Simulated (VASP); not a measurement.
# TaBeB (P-6m2) in VASP: single point with r2SCAN

Aim: the single point of TaBeB with r2SCAN.

Program: VASP 6.6.1. These are calculated values, not measurements. Logs are shortened: lines on timing, memory, paths and dates and some standing lists are left out, and cuts for length are marked.

**1. The cell of the first run**

The structure is hexagonal, space group P-6m2 (No. 187). The conventional cell has a = 3.250 Å, b = 3.250 Å, c = 3.246 Å, α = 90.00°, β = 90.00°, γ = 120.00°. Within 3.3 Å of Ta (site symmetry -6m2) lie 6 Be at 2.48 Å and 6 B at 2.48 Å and 8 Ta at 3.25 Å. Be (site symmetry -6m2) has 3 B at 1.88 Å and 6 Ta at 2.48 Å within 2.5 Å. Within 2.5 Å of B (site symmetry -6m2) lie 3 Be at 1.88 Å and 6 Ta at 2.48 Å.

**2. Single point, r2SCAN**

POSCAR

```
TaBeB
1.0
    3.2499042000      0.0000000000      0.0000000000
   -1.6249521000      2.8144996000      0.0000000000
    0.0000000000      0.0000000000      3.2461030200
Ta Be B
1 1 1
Direct
    0.3333333295      0.6666666714      0.0000000000
    0.6666666705      0.3333333286      0.5000000000
    0.0000000000      0.0000000000      0.5000000000
```

INCAR.step1

```
SYSTEM = TaBeB
PREC = Accurate
ENCUT = 520
ISMEAR = -1
SIGMA = 0.1
LREAL = .False.
LASPH = .True.
NELM = 80
NBANDS = 15
GGA = PE
ALGO = Normal
EDIFF = 1E-4
LWAVE = .True.
LCHARG = .False.
```

INCAR.step2

```
SYSTEM = TaBeB
PREC = Accurate
ENCUT = 520
EDIFF = 1E-6
ISMEAR = -1
SIGMA = 0.1
LREAL = .False.
LASPH = .True.
NELM = 80
ALGO = Normal
ISIF = 2
LWAVE = .False.
LCHARG = .False.
METAGGA = R2SCAN
LMIXTAU = .True.
NBANDS = 15
ISTART = 1
```

KPOINTS

```
regular mesh
0
Gamma
  11 11 9
  0 0 0
```

Potentials or basis: VASP PAW PBE potentials, release 64 (Ta_pv, Be, B).

Command:

```
> cat potpaw_PBE.64/Ta_pv/POTCAR potpaw_PBE.64/Be/POTCAR potpaw_PBE.64/B/POTCAR > POTCAR
> cp INCAR.step1 INCAR
> mpirun -np 1 vasp_std > vasp.out
> cp INCAR.step2 INCAR
> mpirun -np 1 vasp_std > vasp.out
```

OUTCAR:

```text
SYSTEM = TaBeB
   PREC = Accurate
   ENCUT = 520
   EDIFF = 1E-6
   ISMEAR = -1
   LREAL = .False.
   LASPH = .True.
   NELM = 80
   ISIF = 2
   METAGGA = R2SCAN
   ISTART = 1

 ion  position               nearest neighbor table
   1  0.333  0.667  0.000-   2 2.48   2 2.48   3 2.48   3 2.48   2 2.48   2 2.48   3 2.48   3 2.48
                             3 2.48   3 2.48   2 2.48   2 2.48
   2  0.667  0.333  0.500-   3 1.88   3 1.88   3 1.88   1 2.48   1 2.48   1 2.48   1 2.48   1 2.48
                             1 2.48
   3  0.000  0.000  0.500-   2 1.88   2 1.88   2 1.88   1 2.48   1 2.48   1 2.48   1 2.48   1 2.48
                             1 2.48

  LATTYP: Found a hexagonal cell.
 ALAT       =     3.2499042000
 C/A-ratio  =     0.9988303717

  Lattice vectors:

 A1 = (   3.2499042000,   0.0000000000,   0.0000000000)
 A2 = (  -1.6249521000,   2.8144996000,   0.0000000000)
 A3 = (   0.0000000000,   0.0000000000,   3.2461030200)

Analysis of symmetry for initial positions (statically):
=====================================================================
 Subroutine PRICEL returns:
 Original cell was already a primitive cell.

 Routine SETGRP: Setting up the symmetry group for a
 hexagonal supercell.

 Subroutine GETGRP returns: Found 12 space group operations
 (whereof 12 operations were pure point group operations)
 out of a pool of 24 trial point group operations.

The static configuration has the point symmetry D_3h.

Analysis of symmetry for dynamics (positions and initial velocities):
=====================================================================
 Subroutine PRICEL returns:
 Original cell was already a primitive cell.

 Routine SETGRP: Setting up the symmetry group for a
 hexagonal supercell.

 Subroutine GETGRP returns: Found 12 space group operations
 (whereof 12 operations were pure point group operations)
 out of a pool of 24 trial point group operations.

The dynamic configuration has the point symmetry D_3h.

 Subroutine INISYM returns: Found 12 space group operations
 (whereof 12 operations are pure point group operations),
 and found     1 'primitive' translations

----------------------------------------------------------------------------------------

                                     Primitive cell

  volume of cell :      29.6916

  direct lattice vectors                    reciprocal lattice vectors
     3.249904200  0.000000000  0.000000000     0.307701378  0.177651473  0.000000000
    -1.624952100  2.814499600  0.000000000     0.000000000  0.355302946  0.000000000
     0.000000000  0.000000000  3.246103020     0.000000000  0.000000000  0.308061695

  length of vectors
     3.249904200  3.249904203  3.246103020     0.355302946  0.355302946  0.308061695

  position of ions in fractional coordinates (direct lattice)
     0.333333330  0.666666671  0.000000000
     0.666666670  0.333333329  0.500000000
     0.000000000  0.000000000  0.500000000

  ion indices of the primitive-cell ions
   primitive index   ion index
                 1           1
                 2           2
                 3           3

----------------------------------------------------------------------------------------

 KPOINTS: regular mesh

Automatic generation of k-mesh.
 Grid dimensions read from file:
 generate k-points for:   11   11    9

 Generating k-lattice:

  Cartesian coordinates                     Fractional coordinates (reciprocal lattice)
     0.027972853  0.016150134  0.000000000     0.090909091 -0.000000000  0.000000000
     0.000000000  0.032300268  0.000000000     0.000000000  0.090909091  0.000000000
     0.000000000  0.000000000  0.034229077     0.000000000  0.000000000  0.111111111

  Length of vectors
     0.032300268  0.032300268  0.034229077

  Shift w.r.t. Gamma in fractional coordinates (k-lattice)
     0.000000000  0.000000000  0.000000000

 Subroutine IBZKPT returns following result:
 ===========================================

 Found     80 irreducible k-points:

 Following reciprocal coordinates:
            Coordinates               Weight
  0.000000  0.000000  0.000000      1.000000
  0.090909 -0.000000  0.000000      6.000000
  0.181818 -0.000000  0.000000      6.000000
  0.272727  0.000000  0.000000      6.000000
  0.363636 -0.000000  0.000000      6.000000
  0.454545  0.000000  0.000000      6.000000
[... 16 lines left out ...]
  0.090909  0.090909  0.111111     12.000000
  0.181818  0.090909  0.111111     24.000000
 [... further k-points ...]
   k-points           NKPTS =     80   k-points in BZ     NKDIM =     80   number of bands    NBANDS=     15
   number of dos      NEDOS =    301   number of ions     NIONS =      3
   total plane-waves  NPLWV =  13824
   dimension x,y,z NGX =    24 NGY =   24 NGZ =   24
   dimension x,y,z NGXF=    48 NGYF=   48 NGZF=   48
   ions per type =               1   1   1
   NGX,Y,Z   is equivalent  to a cutoff of  12.28, 12.28, 12.29 a.u.
   NGXF,Y,Z  is equivalent  to a cutoff of  24.55, 24.55, 24.58 a.u.
 SYSTEM =  TaBeB
   PREC   = accura    normal or accurate (medium, high low for compatibility)
   ISTART =      1    job   : 0-new  1-cont  2-samecut
   ICHARG =      0    charge: 1-file 2-atom 10-const
   ISPIN  =      1    spin polarized calculation?
   LNONCOLLINEAR =      F non collinear calculations
   LSORBIT =      F    spin-orbit coupling
   LASPH  =      T    aspherical Exc in radial PAW
   ENCUT  =  520.0 eV  38.22 Ry    6.18 a.u.   6.04  6.04  6.04*2*pi/ulx,y,z
   NELM   =     80;   NELMIN=  2; NELMDL=  0     # of ELM steps
   EDIFF  = 0.1E-05   stopping-criterion for ELM
   LREAL  =      F    real-space projection
   EDIFFG = 0.1E-04   stopping-criterion for IOM
   NSW    =      0    number of steps for IOM
   IBRION =     -1    ionic relax: 0-MD 1-quasi-New 2-CG
   NFREE  =      0    steps in history (QN), initial steepest desc. (CG)
   ISIF   =      2    stress and relaxation
   ISYM   =      2    0-nonsym 1-usesym 2-fastsym
   POTIM  = 0.5000    time-step for ionic-motion
   TEBEG  =    0.0;   TEEND  =   0.0 temperature during run
   PSTRESS=    0.0 pullay stress
   NELECT =      16.0000    total number of electrons
   NUPDOWN=      -1.0000    fix difference up-down
   EMIN   =  10.00;   EMAX   =-10.00  energy-range for DOS
   EFERMI =   0.00;   METHOD = LEGACY
   ISMEAR =    -1;   SIGMA  =   0.10  broadening in eV -4-tet -1-fermi 0-gaus
   EFERMI_NEDOS =   21; number of points for ismear=-14 and -15
   IALGO  =     38    algorithm
   IMIX   =      4    mixing-type and parameters
     AMIX     =   0.40;   BMIX     =  1.00
     AMIX_MAG =   1.60;   BMIX_MAG =  1.00
  volume/ion in A,a.u.               =       9.90        66.79
  Fermi-wavevector in a.u.,A,eV,Ry     =   1.332202  2.517497 24.147112  1.774763
  Thomas-Fermi vector in A             =   2.461155
   LORBIT       =      0    0 simple, 1 ext, 2 COOP (PROOUT), +10 PAW based schemes
   METAGGA = R2SCAN    functional components
   LHFCALC =     F    Hartree Fock is set to
   AEXX    =    0.0000 exact exchange contribution
   IVDW    =     0    specifies the selected vdW correction
   LEPSILON=     F    determine dielectric tensor
   LRPA    =     F    only Hartree local field effects (RPA)
 non-spin polarized calculation
  energy-cutoff  :      520.00
  volume of cell :       29.69
 maximum number of plane-waves:       819
   NGX = 13   NGY = 13   NGZ = 13

 number of electron      16.0000001 magnetization

 Free energy of the ion-electron system (eV)
  ---------------------------------------------------
  ext. energy  EPLUGINS =         0.00000000
  ---------------------------------------------------
  free energy    TOTEN  =       -62.41602949 eV

  energy without entropy =      -62.40789846  energy(sigma->0) =      -62.41196398

 E-fermi :   7.0968     XC(G=0): -13.5556

 val. band max:        7.0513310467   @ k =   0.0000   0.0000   0.3333
 cond. band min:       7.2116966067   @ k =   0.0909  -0.0000   0.3333
 fundamental gap:      0.1603655600
 Fermi energy:         7.0967822820

 k-point     1 :       0.0000    0.0000    0.0000
  band No.  band energies     occupation
      1     -28.5508      2.00000
      2     -28.3997      2.00000
      3     -28.3997      2.00000
      4      -5.5155      2.00000
      5       4.1058      2.00000
      6       4.3415      2.00000
      7       4.3415      2.00000
      8       6.6505      1.97720
      9       9.9636      0.00000
     10       9.9636      0.00000
     11      12.3856      0.00000
     12      12.3856      0.00000
     13      13.3158      0.00000
     14      14.6366      0.00000
     15      14.6366      0.00000

 k-point     2 :       0.0909   -0.0000    0.0000
  band No.  band energies     occupation
      1     -28.5461      2.00000
      2     -28.4324      2.00000
      3     -28.4074      2.00000
      4      -5.3437      2.00000
      5       3.9818      2.00000
      6       4.2079      2.00000
      7       4.4365      2.00000
      8       6.2742      1.99946
      9       9.8862      0.00000
     10      10.4841      0.00000
     11      11.5744      0.00000
     12      11.8340      0.00000
     13      13.7105      0.00000
     14      15.4874      0.00000
     15      15.5455      0.00000
[... 365 lines left out ...]
      3     -28.4200      2.00000
      4      -4.7951      2.00000
      5       3.5160      2.00000
      6       3.8170      2.00000
      7       4.5400      2.00000
      8       6.1037      1.99990
      9       8.6259      0.00000
     10      10.2809      0.00000
     11      11.7780      0.00000
     12      12.1419      0.00000
     13      14.4538      0.00000
     14      16.0965      0.00000
     15      16.5064      0.00000

 k-point    24 :       0.1818    0.0909    0.1111
  band No.  band energies     occupation
      1     -28.5807      2.00000
      2     -28.5576      2.00000
      3     -28.4485      2.00000
      4      -4.1866      2.00000
      5       2.5928      2.00000
      6       4.0440      2.00000
      7       4.2460      2.00000
      8       5.9019      1.99999
      9       8.2216      0.00003
     10      10.5347      0.00000
     11      11.5036      0.00000
     12      12.3516      0.00000
     13      15.2613      0.00000
     14      16.2961      0.00000
     15      17.9203      0.00000

 [... further k-points ...]

------------------------ aborting loop because EDIFF is reached ----------------------------------------

  FORCE on cell =-STRESS in cart. coord.  units (eV):
  Direction    XX          YY          ZZ          XY          YZ          ZX
  --------------------------------------------------------------------------------------
  -------------------------------------------------------------------------------------
  Total        0.0072316      0.0072316      0.0020508      0.0000000     -0.0000000      0.0000000
  in kB        0.3902198      0.3902198      0.1106619      0.0000000     -0.0000000      0.0000000
  external PRESSURE =       0.2970338 kB  Pullay stress =       0.0000000 kB

 VOLUME and BASIS-vectors are now :
 -----------------------------------------------------------------------------
  energy-cutoff  :      520.00
  volume of cell :       29.69
      direct lattice vectors                 reciprocal lattice vectors
     3.249904200  0.000000000  0.000000000     0.307701378  0.177651473  0.000000000
    -1.624952100  2.814499600  0.000000000     0.000000000  0.355302946  0.000000000
     0.000000000  0.000000000  3.246103020     0.000000000  0.000000000  0.308061695

 POSITION                                       TOTAL-FORCE (eV/Angst)
 -----------------------------------------------------------------------------------
     -0.00000      1.87633      0.00000         0.000000     -0.000000      0.000000
      1.62495      0.93817      1.62305        -0.000000     -0.000000      0.000000
      0.00000      0.00000      1.62305        -0.000000      0.000000      0.000000
 -----------------------------------------------------------------------------------
    total drift:                                0.000006     -0.000004      0.000000

  FREE ENERGIE OF THE ION-ELECTRON SYSTEM (eV)
  ---------------------------------------------------
  free  energy   TOTEN  =       -62.4160294934 eV

  energy  without entropy=      -62.4078984612  energy(sigma->0) =      -62.41196398
```

Run time: 61 s. Hardware: 1 thread of Intel Xeon Platinum 8375C at 2.90GHz (Ice Lake), shared host; peak memory 0.17 GiB.

Results:

```
Free energy            : -62.4160 eV
Pressure               : 0.0 GPa
Band gap on the k mesh : zero (bands 8 and 9 overlap by 0.88 eV)
```

Caveat: the PAW data sets were made with another functional, which shifts forces and pressure a little; spin-orbit coupling is left out, which moves the levels of the heavy elements.
